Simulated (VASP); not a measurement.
# CuPd (Skaergaardite) in VASP: notebook

The runs below take CuPd (Skaergaardite) through single point, with LDA.

Everything below comes from runs of VASP 6.6.1. Logs are shortened: lines on timing, memory, paths and dates and some standing lists are left out, and cuts for length are marked.

## Step 1: The slab as given

The cell holds a slab with vacuum, 4 atoms: a = 2.988 Å, b = 2.988 Å, c = 10.976 Å, α = 90.00°, β = 90.00°, γ = 90.00°.

## Step 2: Single point, LDA

Contents of INCAR:

```
SYSTEM = CuPd
  PREC = Accurate
  ENCUT = 520
  EDIFF = 1E-6
  ISMEAR = 1
  SIGMA = 0.1
  LREAL = .FALSE.
  LASPH = .TRUE.
  NELM = 100
  ALGO = Fast
  ISIF = 2
  LWAVE = .FALSE.
  LCHARG = .FALSE.
  GGA = CA
  NBANDS = 29
```

Contents of KPOINTS:

```
Automatic mesh
0
G
  6 6 3
  0 0 0
```

Contents of POSCAR:

```
CuPd
1.0
    2.9880000000      0.0000000000      0.0000000000
    0.0000000000      2.9880000000      0.0000000000
    0.0000000000      0.0000000000     10.9760000000
Cu Pd
2 2
Direct
    0.0000000000      0.0000000000      0.0000000000
    0.0000000000      0.0000000000      0.2722303207
    0.5000000000      0.5000000000      0.1361151603
    0.5000000000      0.5000000000      0.4083454810
```

Potentials or basis: VASP PAW LDA potentials, release 64 (Cu, Pd).

Started as:

```
$ cat potpaw_LDA.64/Cu/POTCAR potpaw_LDA.64/Pd/POTCAR > POTCAR
$ mpirun -np 1 vasp_std > vasp.out
```

OUTCAR:

```text
SYSTEM = CuPd
   PREC = Accurate
   ENCUT = 520
   EDIFF = 1E-6
   ISMEAR = 1
   LREAL = .FALSE.
   LASPH = .TRUE.
   NELM = 100
   ISIF = 2
   GGA = CA

 ion  position               nearest neighbor table
   1  0.000  0.000  0.000-   3 2.59   3 2.59   3 2.59   3 2.59
   2  0.000  0.000  0.272-   4 2.59   4 2.59   4 2.59   4 2.59   3 2.59   3 2.59   3 2.59   3 2.59

   3  0.500  0.500  0.136-   1 2.59   1 2.59   1 2.59   1 2.59   2 2.59   2 2.59   2 2.59   2 2.59
                             4 2.99
   4  0.500  0.500  0.408-   2 2.59   2 2.59   2 2.59   2 2.59   3 2.99

  LATTYP: Found a simple tetragonal cell.
 ALAT       =     2.9880000000
 C/A-ratio  =     3.6733601071

  Lattice vectors:

 A1 = (   2.9880000000,   0.0000000000,   0.0000000000)
 A2 = (   0.0000000000,   2.9880000000,   0.0000000000)
 A3 = (   0.0000000000,   0.0000000000,  10.9760000000)

Analysis of symmetry for initial positions (statically):
=====================================================================
 Subroutine PRICEL returns:
 Original cell was already a primitive cell.

 Routine SETGRP: Setting up the symmetry group for a
 simple tetragonal supercell.

 Subroutine GETGRP returns: Found  8 space group operations
 (whereof  8 operations were pure point group operations)
 out of a pool of 16 trial point group operations.

The static configuration has the point symmetry C_4v.

Analysis of symmetry for dynamics (positions and initial velocities):
=====================================================================
 Subroutine PRICEL returns:
 Original cell was already a primitive cell.

 Routine SETGRP: Setting up the symmetry group for a
 simple tetragonal supercell.

 Subroutine GETGRP returns: Found  8 space group operations
 (whereof  8 operations were pure point group operations)
 out of a pool of 16 trial point group operations.

The dynamic configuration has the point symmetry C_4v.

 Subroutine INISYM returns: Found  8 space group operations
 (whereof  8 operations are pure point group operations),
 and found     1 'primitive' translations

----------------------------------------------------------------------------------------

                                     Primitive cell

  volume of cell :      97.9953

  direct lattice vectors                    reciprocal lattice vectors
     2.988000000  0.000000000  0.000000000     0.334672021  0.000000000  0.000000000
     0.000000000  2.988000000  0.000000000     0.000000000  0.334672021  0.000000000
     0.000000000  0.000000000 10.976000000     0.000000000  0.000000000  0.091107872

  length of vectors
     2.988000000  2.988000000 10.976000000     0.334672021  0.334672021  0.091107872

  position of ions in fractional coordinates (direct lattice)
     0.000000000  0.000000000  0.000000000
     0.000000000  0.000000000  0.272230321
     0.500000000  0.500000000  0.136115160
     0.500000000  0.500000000  0.408345481

  ion indices of the primitive-cell ions
   primitive index   ion index
                 1           1
                 2           2
                 3           3
                 4           4

----------------------------------------------------------------------------------------

 KPOINTS: Automatic mesh

Automatic generation of k-mesh.
 Grid dimensions read from file:
 generate k-points for:    6    6    3

 Generating k-lattice:

  Cartesian coordinates                     Fractional coordinates (reciprocal lattice)
     0.055778670  0.000000000  0.000000000     0.166666667  0.000000000  0.000000000
     0.000000000  0.055778670  0.000000000     0.000000000  0.166666667  0.000000000
     0.000000000  0.000000000  0.030369291     0.000000000  0.000000000  0.333333333

  Length of vectors
     0.055778670  0.055778670  0.030369291

  Shift w.r.t. Gamma in fractional coordinates (k-lattice)
     0.000000000  0.000000000  0.000000000

 Subroutine IBZKPT returns following result:
 ===========================================

 Found     20 irreducible k-points:

 Following reciprocal coordinates:
            Coordinates               Weight
  0.000000  0.000000  0.000000      1.000000
  0.166667  0.000000  0.000000      4.000000
  0.333333  0.000000  0.000000      4.000000
  0.500000  0.000000  0.000000      2.000000
  0.166667  0.166667  0.000000      4.000000
  0.333333  0.166667  0.000000      8.000000
[... 12 lines left out ...]
  0.500000  0.333333  0.333333      8.000000
  0.500000  0.500000  0.333333      2.000000
   k-points           NKPTS =     20   k-points in BZ     NKDIM =     20   number of bands    NBANDS=     29
   number of dos      NEDOS =    301   number of ions     NIONS =      4
   total plane-waves  NPLWV =  48384
   dimension x,y,z NGX =    24 NGY =   24 NGZ =   84
   dimension x,y,z NGXF=    48 NGYF=   48 NGZF=  168
   ions per type =               2   2
   NGX,Y,Z   is equivalent  to a cutoff of  13.35, 13.35, 12.72 a.u.
   NGXF,Y,Z  is equivalent  to a cutoff of  26.71, 26.71, 25.45 a.u.
 SYSTEM =  CuPd
   PREC   = accura    normal or accurate (medium, high low for compatibility)
   ISTART =      0    job   : 0-new  1-cont  2-samecut
   ICHARG =      2    charge: 1-file 2-atom 10-const
   ISPIN  =      1    spin polarized calculation?
   LNONCOLLINEAR =      F non collinear calculations
   LSORBIT =      F    spin-orbit coupling
   LASPH  =      T    aspherical Exc in radial PAW
   ENCUT  =  520.0 eV  38.22 Ry    6.18 a.u.   5.56  5.56 20.41*2*pi/ulx,y,z
   NELM   =    100;   NELMIN=  2; NELMDL= -5     # of ELM steps
   EDIFF  = 0.1E-05   stopping-criterion for ELM
   LREAL  =      F    real-space projection
   EDIFFG = 0.1E-04   stopping-criterion for IOM
   NSW    =      0    number of steps for IOM
   IBRION =     -1    ionic relax: 0-MD 1-quasi-New 2-CG
   NFREE  =      0    steps in history (QN), initial steepest desc. (CG)
   ISIF   =      2    stress and relaxation
   ISYM   =      2    0-nonsym 1-usesym 2-fastsym
   POTIM  = 0.5000    time-step for ionic-motion
   TEBEG  =    0.0;   TEEND  =   0.0 temperature during run
   PSTRESS=    0.0 pullay stress
   NELECT =      42.0000    total number of electrons
   NUPDOWN=      -1.0000    fix difference up-down
   EMIN   =  10.00;   EMAX   =-10.00  energy-range for DOS
   EFERMI =   0.00;   METHOD = LEGACY
   ISMEAR =     1;   SIGMA  =   0.10  broadening in eV -4-tet -1-fermi 0-gaus
   EFERMI_NEDOS =   21; number of points for ismear=-14 and -15
   IALGO  =     68    algorithm
   IMIX   =      4    mixing-type and parameters
     AMIX     =   0.40;   BMIX     =  1.00
     AMIX_MAG =   1.60;   BMIX_MAG =  1.00
  volume/ion in A,a.u.               =      24.50       165.33
  Fermi-wavevector in a.u.,A,eV,Ry     =   1.234306  2.332500 20.728629  1.523511
  Thomas-Fermi vector in A             =   2.369001
   LORBIT       =      0    0 simple, 1 ext, 2 COOP (PROOUT), +10 PAW based schemes
   GGA     = CA    functional components
   LHFCALC =     F    Hartree Fock is set to
   AEXX    =    0.0000 exact exchange contribution
   IVDW    =     0    specifies the selected vdW correction
   LEPSILON=     F    determine dielectric tensor
   LRPA    =     F    only Hartree local field effects (RPA)
 non-spin polarized calculation
 RMM-DIIS sequential band-by-band and
 Methfessel and Paxton  Order N= 1 SIGMA  =   0.10
  energy-cutoff  :      520.00
  volume of cell :       98.00
 maximum number of plane-waves:      2673
 NGX is ok and might be reduce to    24
   NGX = 11   NGY = 11   NGZ = 41

 number of electron      42.0000025 magnetization

 Free energy of the ion-electron system (eV)
  ---------------------------------------------------
  ext. energy  EPLUGINS =         0.00000000
  ---------------------------------------------------
  free energy    TOTEN  =       -20.23727599 eV

  energy without entropy =      -20.23703470  energy(sigma->0) =      -20.23719556

 E-fermi :   2.1381     XC(G=0):  -8.8312

 val. band max:        2.1048704666   @ k =   0.3333   0.0000   0.3333
 cond. band min:       2.1577423125   @ k =   0.5000   0.0000   0.3333
 fundamental gap:      0.0528718459
 Fermi energy:         2.1381239175

 k-point     1 :       0.0000    0.0000    0.0000
  band No.  band energies     occupation
      1      -4.6356      2.00000
      2      -2.5661      2.00000
      3      -1.9063      2.00000
      4      -1.6600      2.00000
      5      -1.0729      2.00000
      6      -0.9225      2.00000
[... 21 lines left out ...]
     28      12.3799      0.00000
     29      12.9185      0.00000

 k-point     2 :       0.1667    0.0000    0.0000
  band No.  band energies     occupation
      1      -4.1423      2.00000
      2      -2.3015      2.00000
      3      -1.6959      2.00000
      4      -1.4247      2.00000
      5      -1.1686      2.00000
      6      -0.5706      2.00000
[... 21 lines left out ...]
     28      12.0598      0.00000
     29      13.2669      0.00000

 k-point     3 :       0.3333    0.0000    0.0000
  band No.  band energies     occupation
      1      -2.9528      2.00000
      2      -2.1389      2.00000
      3      -1.4135      2.00000
      4      -1.2166      2.00000
      5      -0.8562      2.00000
      6      -0.6437      2.00000
[... 21 lines left out ...]
     28      10.7892      0.00000
     29      12.8981      0.00000

 k-point     4 :       0.5000    0.0000    0.0000
  band No.  band energies     occupation
      1      -2.4327      2.00000
      2      -2.0001      2.00000
      3      -1.2053      2.00000
      4      -1.1696      2.00000
      5      -0.8089      2.00000
      6      -0.7262      2.00000
[... 21 lines left out ...]
     28      10.4009      0.00000
     29      11.0784      0.00000

 k-point     5 :       0.1667    0.1667    0.0000
  band No.  band energies     occupation
      1      -3.6734      2.00000
      2      -1.9933      2.00000
      3      -1.4748      2.00000
      4      -1.2479      2.00000
      5      -0.8495      2.00000
      6      -0.8076      2.00000
[... 21 lines left out ...]
     28      11.4935      0.00000
     29      12.2598      0.00000
[... 382 lines left out ...]
     28      10.1775      0.00000
     29      12.3565      0.00000

 k-point    18 :       0.3333    0.3333    0.3333
  band No.  band energies     occupation
      1      -2.1727      2.00000
      2      -1.5005      2.00000
      3      -1.2733      2.00000
      4      -1.1695      2.00000
      5      -0.8123      2.00000
      6      -0.6627      2.00000
[... 21 lines left out ...]
     28       9.8690      0.00000
     29      11.2838      0.00000

 k-point    19 :       0.5000    0.3333    0.3333
  band No.  band energies     occupation
      1      -2.2082      2.00000
      2      -1.5757      2.00000
      3      -1.3404      2.00000
      4      -1.1389      2.00000
      5      -0.9076      2.00000
      6      -0.7214      2.00000
[... 21 lines left out ...]
     28      11.0147      0.00000
     29      11.3755      0.00000

 k-point    20 :       0.5000    0.5000    0.3333
  band No.  band energies     occupation
      1      -2.4515      2.00000
      2      -1.4346      2.00000
      3      -1.3491      2.00000
      4      -1.3491      2.00000
      5      -1.1143      2.00000
      6      -0.7179      2.00000
[... 21 lines left out ...]
     28      10.1382      0.00000
     29      11.0631      0.00000

------------------------ aborting loop because EDIFF is reached ----------------------------------------

  FORCE on cell =-STRESS in cart. coord.  units (eV):
  Direction    XX          YY          ZZ          XY          YZ          ZX
  --------------------------------------------------------------------------------------
  -------------------------------------------------------------------------------------
  Total       -6.2719285     -6.2719285     -3.6513248      0.0000000      0.0000000      0.0000000
  in kB     -102.5430894   -102.5430894    -59.6974471      0.0000000      0.0000000      0.0000000
  external PRESSURE =     -88.2612087 kB  Pullay stress =       0.0000000 kB

 VOLUME and BASIS-vectors are now :
 -----------------------------------------------------------------------------
  energy-cutoff  :      520.00
  volume of cell :       98.00
      direct lattice vectors                 reciprocal lattice vectors
     2.988000000  0.000000000  0.000000000     0.334672021  0.000000000  0.000000000
     0.000000000  2.988000000  0.000000000     0.000000000  0.334672021  0.000000000
     0.000000000  0.000000000 10.976000000     0.000000000  0.000000000  0.091107872

 POSITION                                       TOTAL-FORCE (eV/Angst)
 -----------------------------------------------------------------------------------
      0.00000      0.00000      0.00000         0.000000     -0.000000      0.864716
      0.00000      0.00000      2.98800         0.000000      0.000000      0.030890
      1.49400      1.49400      1.49400         0.000000     -0.000000     -0.139847
      1.49400      1.49400      4.48200        -0.000000      0.000000     -0.755760
 -----------------------------------------------------------------------------------
    total drift:                                0.000000     -0.000000      0.002525

  FREE ENERGIE OF THE ION-ELECTRON SYSTEM (eV)
  ---------------------------------------------------
  free  energy   TOTEN  =       -20.2372759935 eV

  energy  without entropy=      -20.2370347037  energy(sigma->0) =      -20.23719556
```

It took 57 s on 1 thread of AMD EPYC 9R45 (Zen 5), shared host; peak memory 0.16 GiB.

Results:

| Quantity | Value |
| --- | --- |
| Free energy | -20.2373 eV |
| Largest force | 0.865 eV/Å |
| Band gap on the k mesh | none (metal or under the smearing width) |

Forces in eV/Å, atoms in the order of the input:
```
Cu   0.000  0.000  0.865
Cu   0.000  0.000  0.031
Pd   0.000  0.000 -0.140
Pd   0.000  0.000 -0.756
```

## Step 3: Single point, LDA

This run uses another cell than the first one, of 15.57 Å³/atom, 0.636 times its volume.

Contents of INCAR:

```
ALGO = Normal
EDIFF = 1E-6
ENCUT = 520
GGA = CA
ISIF = 2
ISMEAR = 1
LASPH = T
LCHARG = F
LREAL = F
LWAVE = F
NBANDS = 29
NELM = 100
PREC = Accurate
SIGMA = 0.1
```

Contents of KPOINTS:

```
k-points
0
Gamma
  6 6 3
```

Contents of POSCAR:

```
CuPd
1.0
    2.9880000000      0.0000000000      0.0000000000
    0.0000000000      2.9880000000      0.0000000000
    0.0000000000      0.0000000000      6.9760000000
Cu Pd
2 2
Direct
    0.0000000000      0.0000000000      0.0000000000
    0.0000000000      0.0000000000      0.4283256881
    0.5000000000      0.5000000000      0.2141628440
    0.5000000000      0.5000000000      0.6424885321
```

Potentials or basis: VASP PAW LDA potentials, release 64 (Cu, Pd).

Started as:

```
$ cat potpaw_LDA.64/Cu/POTCAR potpaw_LDA.64/Pd/POTCAR > POTCAR
$ mpirun -np 1 vasp_std > vasp.out
```

Run time: 27 s. Hardware: 1 thread of AMD EPYC 9R45 (Zen 5), shared host; peak memory 0.13 GiB.

Results (log left out):

- Free energy: -21.3982 eV
- Largest force: 0.616 eV/Å
- Band gap on the k mesh: none (metal or under the smearing width)

Forces in eV/Å, atoms in the order of the input:
```
Cu   0.000  0.000 -0.616
Cu   0.000  0.000  0.111
Pd   0.000  0.000 -0.104
Pd   0.000  0.000  0.609
```

Levels at points of the mesh, in eV from the Fermi level:
```
           k point  band 17  band 18  band 19  band 20  band 21  band 22  band 23  band 24  band 25  band 26
(0.00, 0.00, 0.00)    -1.35    -0.88    -0.67    -0.35    -0.35    -0.23    -0.04     6.39     9.62     9.62
(0.50, 0.00, 0.00)    -0.73    -0.53    -0.44    -0.24    -0.14     0.82     0.95     1.25     4.58     5.01
(0.50, 0.50, 0.00)    -0.45    -0.45    -0.31     0.07     1.64     1.64     5.48     6.61     6.61     6.65
```
